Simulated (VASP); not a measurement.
# KNa3H4 (Pm-3m) in VASP: notebook, part 2 of 2

VASP 6.6.1. Earlier steps stand in the parts before.

### 3 Relaxation of cell and atoms, PBEsol

This run uses another cell than the first one, of 16.76 Å³/atom, 1.038 times its volume.

INCAR reads:

```
SYSTEM = KNa3H4
ALGO     = Normal         ! electronic algorithm
EDIFF    = 1E-6           ! SCF threshold, eV
EDIFFG   = -0.005         ! ionic threshold
ENCUT    = 600            ! plane-wave cutoff, eV
GGA      = PS             ! functional
IBRION   = 2              ! ionic algorithm
ISIF     = 8              ! what is computed and relaxed
ISMEAR   = 0              ! smearing method
LASPH    = .True.         ! aspherical terms in the spheres
LCHARG   = .False.        ! write CHGCAR
LREAL    = .False.        ! projectors in reciprocal space
LWAVE    = .False.        ! write WAVECAR
NELM     = 80             ! most SCF steps
NSW      = 50             ! ionic steps
PREC     = Accurate       ! precision mode
SIGMA    = 0.01           ! smearing width, eV
```

KPOINTS reads:

```
k-points
0
Gamma
  4 4 4
  0 0 0
```

POSCAR reads:

```
KNa3H4
1.0
    5.1186410000      0.0000000000      0.0000000000
    0.0000000000      5.1186410000      0.0000000000
    0.0000000000      0.0000000000      5.1186410000
K Na H
1 3 4
Direct
    0.5000000000      0.5000000000      0.5000000000
    0.0000000000      0.0000000000      0.5000000000
    0.0000000000      0.5000000000      0.0000000000
    0.5000000000      0.0000000000      0.0000000000
    0.0000000000      0.0000000000      0.0000000000
    0.5000000000      0.5000000000      0.0000000000
    0.5000000000      0.0000000000      0.5000000000
    0.0000000000      0.5000000000      0.5000000000
```

Potentials or basis: VASP PAW PBE potentials, release 64 (K_sv, Na_pv, H).

Launch:

```bash
> cat potpaw_PBE.64/K_sv/POTCAR potpaw_PBE.64/Na_pv/POTCAR potpaw_PBE.64/H/POTCAR > POTCAR
> mpirun -np 1 vasp_std > vasp.out
```

OUTCAR:

```text
SYSTEM = KNa3H4
   EDIFF = 1E-6
   EDIFFG = -0.005
   ENCUT = 600
   GGA = PS
   IBRION = 2
   ISIF = 8
   ISMEAR = 0
   LASPH = .True.
   LREAL = .False.
   NELM = 80
   NSW = 50
   PREC = Accurate

 ion  position               nearest neighbor table
   1  0.500  0.500  0.500-
   2  0.000  0.000  0.500-
   3  0.000  0.500  0.000-
   4  0.500  0.000  0.000-
   5  0.000  0.000  0.000-
   6  0.500  0.500  0.000-
   7  0.500  0.000  0.500-
   8  0.000  0.500  0.500-

  LATTYP: Found a simple cubic cell.
 ALAT       =     5.1186410000

  Lattice vectors:

 A1 = (   5.1186410000,   0.0000000000,   0.0000000000)
 A2 = (   0.0000000000,   5.1186410000,   0.0000000000)
 A3 = (   0.0000000000,   0.0000000000,   5.1186410000)

Analysis of symmetry for initial positions (statically):
=====================================================================
 Subroutine PRICEL returns:
 Original cell was already a primitive cell.

 Routine SETGRP: Setting up the symmetry group for a
 simple cubic supercell.

 Subroutine GETGRP returns: Found 48 space group operations
 (whereof 48 operations were pure point group operations)
 out of a pool of 48 trial point group operations.

The static configuration has the point symmetry O_h .

Analysis of symmetry for dynamics (positions and initial velocities):
=====================================================================
 Subroutine PRICEL returns:
 Original cell was already a primitive cell.

 Routine SETGRP: Setting up the symmetry group for a
 simple cubic supercell.

 Subroutine GETGRP returns: Found 48 space group operations
 (whereof 48 operations were pure point group operations)
 out of a pool of 48 trial point group operations.

The dynamic configuration has the point symmetry O_h .

[... 100 lines left out ...]
   NFREE  =      1    steps in history (QN), initial steepest desc. (CG)
   ISIF   =      8    stress and relaxation
   ISYM   =      2    0-nonsym 1-usesym 2-fastsym
   POTIM  = 0.5000    time-step for ionic-motion
   TEBEG  =    0.0;   TEEND  =   0.0 temperature during run
   PSTRESS=    0.0 pullay stress
   NELECT =      34.0000    total number of electrons
   NUPDOWN=      -1.0000    fix difference up-down
   EMIN   =  10.00;   EMAX   =-10.00  energy-range for DOS
   EFERMI =   0.00;   METHOD = LEGACY
   ISMEAR =     0;   SIGMA  =   0.01  broadening in eV -4-tet -1-fermi 0-gaus
   EFERMI_NEDOS =   21; number of points for ismear=-14 and -15
   IALGO  =     38    algorithm
   IMIX   =      4    mixing-type and parameters
     AMIX     =   0.40;   BMIX     =  1.00
     AMIX_MAG =   1.60;   BMIX_MAG =  1.00
  volume/ion in A,a.u.               =      16.76       113.13
  Fermi-wavevector in a.u.,A,eV,Ry     =   1.036127  1.957997 14.606669  1.073560
  Thomas-Fermi vector in A             =   2.170503
   LORBIT       =      0    0 simple, 1 ext, 2 COOP (PROOUT), +10 PAW based schemes
   GGA     = PS    functional components
   LHFCALC =     F    Hartree Fock is set to
   AEXX    =    0.0000 exact exchange contribution
   IVDW    =     0    specifies the selected vdW correction
   LEPSILON=     F    determine dielectric tensor
   LRPA    =     F    only Hartree local field effects (RPA)
 conjugate gradient relaxation of ions
 non-spin polarized calculation
 Gauss-broadening in eV      SIGMA  =   0.01
  energy-cutoff  :      600.00
  volume of cell :      134.11
 maximum number of plane-waves:      4500
 NGX is ok and might be reduce to    42
   NGX = 21   NGY = 21   NGZ = 21

--------------------------------------- Ionic step        1  -------------------------------------------

 number of electron      34.0000044 magnetization

 Free energy of the ion-electron system (eV)
  ---------------------------------------------------
  ext. energy  EPLUGINS =         0.00000000
  ---------------------------------------------------
  free energy    TOTEN  =       -19.71179369 eV

  energy without entropy =      -19.71179369  energy(sigma->0) =      -19.71179369

------------------------ aborting loop because EDIFF is reached ----------------------------------------

  FORCE on cell =-STRESS in cart. coord.  units (eV):
  Direction    XX          YY          ZZ          XY          YZ          ZX
  --------------------------------------------------------------------------------------
  -------------------------------------------------------------------------------------
  Total       -0.5727009     -0.5727009     -0.5727009     -0.0000000      0.0000000     -0.0000000
  in kB       -6.8418640     -6.8418640     -6.8418640     -0.0000000      0.0000000     -0.0000000
  external PRESSURE =      -6.8418640 kB  Pullay stress =       0.0000000 kB
[... 113 lines left out ...]
--------------------------------------- Ionic step        4  -------------------------------------------

 number of electron      34.0000012 magnetization

 Free energy of the ion-electron system (eV)
  ---------------------------------------------------
  ext. energy  EPLUGINS =         0.00000000
  ---------------------------------------------------
  free energy    TOTEN  =       -19.72201105 eV

  energy without entropy =      -19.72201105  energy(sigma->0) =      -19.72201105

 E-fermi :  -0.9559     XC(G=0):  -7.7448

 val. band max:       -1.0972962470   @ k =   0.5000   0.0000   0.0000
 cond. band min:       1.6706265169   @ k =   0.5000   0.5000   0.5000
 fundamental gap:      2.7679227640
 Fermi energy:        -0.9558509365

 k-point     1 :       0.0000    0.0000    0.0000
  band No.  band energies     occupation
      1     -29.3415      2.00000
      2     -23.6523      2.00000
      3     -23.6523      2.00000
      4     -23.6523      2.00000
      5     -23.6283      2.00000
      6     -23.6283      2.00000
[... 274 lines left out ...]
  FREE ENERGIE OF THE ION-ELECTRON SYSTEM (eV)
  ---------------------------------------------------
  free  energy   TOTEN  =       -19.7220110508 eV

  energy  without entropy=      -19.7220110508  energy(sigma->0) =      -19.72201105

 reached required accuracy - stopping structural energy minimisation
```

OSZICAR:

```text
N       E                     dE             d eps       ncg     rms          rms(c)
DAV:   1     0.303576453248E+03    0.30358E+03   -0.17768E+04   440   0.168E+03
DAV:   2     0.288549752082E+01   -0.30069E+03   -0.29335E+03   446   0.453E+02
DAV:   3    -0.207007984996E+02   -0.23586E+02   -0.23525E+02   696   0.131E+02
[... 30 lines left out ...]
DAV:   3    -0.197224594570E+02    0.12690E-01   -0.25688E-02   666   0.181E+00    0.451E-01
DAV:   4    -0.197220934641E+02    0.36599E-03   -0.30608E-03   810   0.403E-01    0.114E-01
DAV:   5    -0.197220102600E+02    0.83204E-04   -0.27973E-04   804   0.170E-01    0.318E-02
DAV:   6    -0.197220103346E+02   -0.74635E-07   -0.22108E-05   540   0.338E-02    0.109E-02
DAV:   7    -0.197220110508E+02   -0.71620E-06   -0.53521E-06   666   0.196E-02
   4 F= -.19722011E+02 E0= -.19722011E+02  d E =-.102174E-01
```

Wall time 4.7 min (1 thread of AMD EPYC 7R13, shared host); peak memory 0.25 GiB.

What came out:

```
Free energy                            : -19.7220 eV
Relaxed volume                         : 16.16 Å³/atom
Relaxed cell                           : a = 5.057 Å, b = 5.057 Å, c = 5.057 Å, α = 90.00°, β = 90.00°, γ = 90.00°
Space group after relaxing (to 0.05 Å) : Pm-3m (No. 221)
Energy gained by relaxing              : 1.3 meV/atom
Ionic steps                            : 4
Pressure after relaxing                : 0.0 GPa
Band gap on the k mesh                 : 2.77 eV, indirect (least direct gap 3.31 eV)
```

The path:
| step | energy change (eV) | largest force (eV/Å) | pressure (GPa) | volume (Å³) |
| --- | --- | --- | --- | --- |
| 1 | 0.0000 | 0.0000 | -0.68 | 134.11 |
| 2 | -0.0051 | 0.0000 | -0.44 | 132.73 |
| 3 | -0.0080 | 0.0000 | -0.28 | 131.58 |
| 4 | -0.0102 | 0.0000 | 0.04 | 129.30 |

Final structure:
```
CELL_PARAMETERS angstrom
5.05673 0.00000 0.00000
0.00000 5.05673 0.00000
0.00000 0.00000 5.05673
ATOMIC_POSITIONS crystal
K 0.50000 0.50000 0.50000
Na 0.00000 0.00000 0.50000
Na 0.00000 0.50000 0.00000
Na 0.50000 0.00000 0.00000
H 0.00000 0.00000 0.00000
H 0.50000 0.50000 0.00000
H 0.50000 0.00000 0.50000
H 0.00000 0.50000 0.50000
```

Caveat: the PAW data sets were made with another functional, which shifts forces and pressure a little.
